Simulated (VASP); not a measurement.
# ZnF2: NMR shieldings

Aim: NMR shielding tensors and field gradients of ZnF2. The cell is of the rutile type, one of the forms listed for this formula. The start is a cell from a database of measured crystal structures.

Main program and level: VASP 6.6.1; PBE; plane waves and PAW (Zn, F), in the first sound run; inputs show where later runs differ.

This is a report of a sequence of runs, with most program output left out.

## (1) Set-up

The structure is tetragonal, space group P4_2/mnm (No. 136). Conventional cell: a = 4.705 Å, b = 4.705 Å, c = 3.134 Å, α = 90.00°, β = 90.00°, γ = 90.00°. Nearest to Zn lie 6 F at 2.01 to 2.05 Å. Nearest to F lie 3 Zn at 2.01 to 2.05 Å. Farther neighbours and most contacts between anions are not listed.

As a file:

```xyz
6
Lattice="4.7048 0.0000 0.0000 0.0000 4.7048 0.0000 0.0000 0.0000 3.1338" Properties=species:S:1:pos:R:3 pbc="T T T"
Zn    2.3524    2.3524    1.5669
Zn    0.0000    0.0000    0.0000
F     3.7751    0.9297    1.5669
F     3.2821    3.2821    0.0000
F     0.9297    3.7751    1.5669
F     1.4227    1.4227    0.0000
```

## (2) Ground state

A ground-state run shows first whether the cell has a gap, which the response steps need; its size sets how fine their mesh has to be.

File INCAR:

```
SYSTEM = ZnF2
PREC = Accurate
ENCUT = 520
EDIFF = 1E-07
NELM = 100
ISMEAR = 0
SIGMA = 0.01
LREAL = .FALSE.
ALGO = Normal
GGA = PE
NBANDS = 32
LORBIT = 11
LWAVE = .FALSE.
LCHARG = .FALSE.
KPAR = 2
```

File POSCAR:

```
ZnF2
1.0
    4.7048000000      0.0000000000      0.0000000000
    0.0000000000      4.7048000000      0.0000000000
    0.0000000000      0.0000000000      3.1338000000
Zn F
2 4
Direct
    0.5000000000      0.5000000000      0.5000000000
    0.0000000000      0.0000000000      0.0000000000
    0.8024000000      0.1976000000      0.5000000000
    0.6976000000      0.6976000000      0.0000000000
    0.1976000000      0.8024000000      0.5000000000
    0.3024000000      0.3024000000      0.0000000000
```

File KPOINTS:

```
Automatic mesh
0
Gamma
4 4 6
0 0 0
```

The projector-augmented-wave data sets are Zn and F (PBE family, release 64).

Launch:

```console
mpirun -np 2 vasp_std
```

The job ended after 31 s (2 MPI ranks of Intel Xeon Platinum 8259CL at 2.50GHz (Skylake/Cascade Lake), shared host; peak memory 0.37 GiB).

The gap is read on the k-mesh alone, so it is an upper bound where the band edges lie off the mesh.

A gap read on the k-mesh alone can miss the band edges.

Numbers from this step:

- free energy (TOTEN): -23.15 eV
- Fermi energy: -0.9802 eV
- pressure: 6.561 GPa
- gap on the k-mesh: 3.474 eV
- least direct gap on the k-mesh: 3.474 eV

The cell has a gap of 3.47 eV on this mesh and a pressure of +6.6 GPa, which holds the misfit of the given cell and coordinates with this functional, and any error of cutoff, mesh and data sets.

## (3) Shielding tensors

This step: chemical shifts by linear response (GIPAW), PBE; plane waves and PAW (Zn, F) (VASP 6.6.1).

LCHIMAG computes the induced currents by linear response. It needs tightly converged orbitals and a cutoff well above the default; LEFG adds the field gradients at no cost.

File INCAR:

```
SYSTEM = ZnF2
PREC = Accurate
ENCUT = 560
EDIFF = 1E-09
NELM = 100
ISMEAR = 0
SIGMA = 0.01
LREAL = .FALSE.
ALGO = Normal
GGA = PE
NBANDS = 32
LWAVE = .FALSE.
LCHARG = .FALSE.
KPAR = 2
LCHIMAG = .TRUE.
LEFG = .TRUE.
DQ = 0.001
ICHIBARE = 1
LNMR_SYM_RED = .TRUE.
```

POSCAR is that of step 2.

File KPOINTS:

```
Automatic mesh
0
Gamma
6 6 8
0 0 0
```

Launch:

```console
mpirun -np 2 vasp_std
```

Run time: 19 min. Hardware: 2 MPI ranks; peak memory 1.3 GiB; 37 min of CPU time.

This step gave:

```
free energy (TOTEN)            : -23.16 eV
Fermi energy                   : -1.063 eV
pressure                       : 6.575 GPa
gap on the k-mesh              : 3.475 eV
least direct gap on the k-mesh : 3.475 eV
```

Valence and core; the G = 0 term is that of a spherical sample. NMR shielding, by row:

```tsv
atom	isotropic shielding (ppm)	span (ppm)	skew	isotropic shielding without the G = 0 term (ppm)
Zn1	1830	81.51	0.1014	1821
Zn2	1830	81.51	0.1014	1821
F3	353.5	53.35	-0.1663	344.5
F4	353.5	53.35	-0.1663	344.5
F5	353.5	53.35	-0.1663	344.5
F6	353.5	53.35	-0.1663	344.5
```

Electric field gradients, by row:

```tsv
atom	Vxx (V/Å²)	Vyy (V/Å²)	Vzz (V/Å²)	asymmetry
Zn1	-12.18	-11.03	23.21	0.05
Zn2	-12.18	-11.03	23.21	0.05
F3	64.48	25.4	-89.88	0.435
F4	64.48	25.4	-89.88	0.435
F5	64.48	25.4	-89.88	0.435
F6	64.48	25.4	-89.88	0.435
```

## (4) Another functional, PAW release LDA 64

This step: chemical shifts by linear response (GIPAW), LDA; plane waves and PAW (Zn, F) (VASP 6.6.1).

The functional is changed, to see how much the shieldings depend on it.

Changes to INCAR since step 3:

```diff
@@ -9,3 +9,3 @@
 ALGO = Normal
-GGA = PE
+GGA = CA
 NBANDS = 32
```

POSCAR is that of step 3.

KPOINTS is that of step 3.

PAW data sets: Zn and F (LDA family, release 64).

Launch:

```console
mpirun -np 2 vasp_std
```

Run time: 20 min. Hardware: 2 MPI ranks; peak memory 1.3 GiB; 40 min of CPU time.

The atoms bear forces, and field gradients depend strongly on their positions.

This step gave:

```
free energy (TOTEN)            : -27.00 eV
Fermi energy                   : -1.380 eV
pressure                       : -5.046 GPa
gap on the k-mesh              : 3.293 eV
least direct gap on the k-mesh : 3.293 eV
```

Valence and core; the G = 0 term is that of a spherical sample. NMR shielding, by row:

```tsv
atom	isotropic shielding (ppm)	span (ppm)	skew	isotropic shielding without the G = 0 term (ppm)
Zn1	1781	85.49	0.1126	1772
Zn2	1781	85.49	0.1126	1772
F3	337.8	56.31	-0.1781	328.7
F4	337.8	56.31	-0.1781	328.7
F5	337.8	56.31	-0.1781	328.7
F6	337.8	56.31	-0.1781	328.7
```

Electric field gradients, by row:

```tsv
atom	Vxx (V/Å²)	Vyy (V/Å²)	Vzz (V/Å²)	asymmetry
Zn1	-12.63	-11.08	23.7	0.065
Zn2	-12.63	-11.08	23.7	0.065
F3	66.21	26.52	-92.73	0.428
F4	66.21	26.52	-92.73	0.428
F5	66.21	26.52	-92.73	0.428
F6	66.21	26.52	-92.73	0.428
```

Against the first run the largest change is -48.9 ppm, on Zn1.

## (5) Summary

This step: chemical shifts by linear response (GIPAW), PBE, LDA; plane waves and PAW (VASP 6.6.1).

Derived from the runs above.

Isotropic shieldings. Cost is wall time times ranks on a shared host. Shieldings by setting:

```tsv
run	ENCUT (eV)	k mesh	Zn1 a (ppm)	F3 f (ppm)	cost (core minutes)
first run	560	6x6x8	1830	353.5	37.94
another functional	560	6x6x8	1781	337.8	40.97
```

## (6) Summary of results

```yaml
zn_isotropic_shielding: 1830 ppm
f_isotropic_shielding: 353.5 ppm
```

In words: At PBE the isotropic shieldings are Zn 1830 ppm; F 353.5 ppm. The widest tensor is that of Zn1, with a span (largest less smallest principal value) of 81.5 ppm. The largest field gradient is Vzz = -89.9 V/Å² at F3. Against the first shielding run, the one with another functional moves the shieldings by at most 49 ppm. Shifts were not obtained, since a shift is the shielding of a reference compound, computed alike, less these values. The G = 0 term is the part set by the sample's shape, taken here for a sphere. No finer mesh was run. The cell is of the rutile type, one of the forms listed for this formula. The given cell is kept, although it stands at +6.6 GPa at PBE and ENCUT = 560 eV, which holds the mismatch of the given cell with this functional and any basis-set error.

[Lines on the potential files, build, host, timing and source positions are cut from VASP's logs without a mark.]

[Logs are printed without paths, hosts, clocks, repeated set-up lines and the standing remarks that a program may print on its own settings, such as how far it seeks lower states.]

[Hosts, paths, dates, database ids (printed as entryN), source tags and the programs' standing remarks are cut or masked in the printed files.]
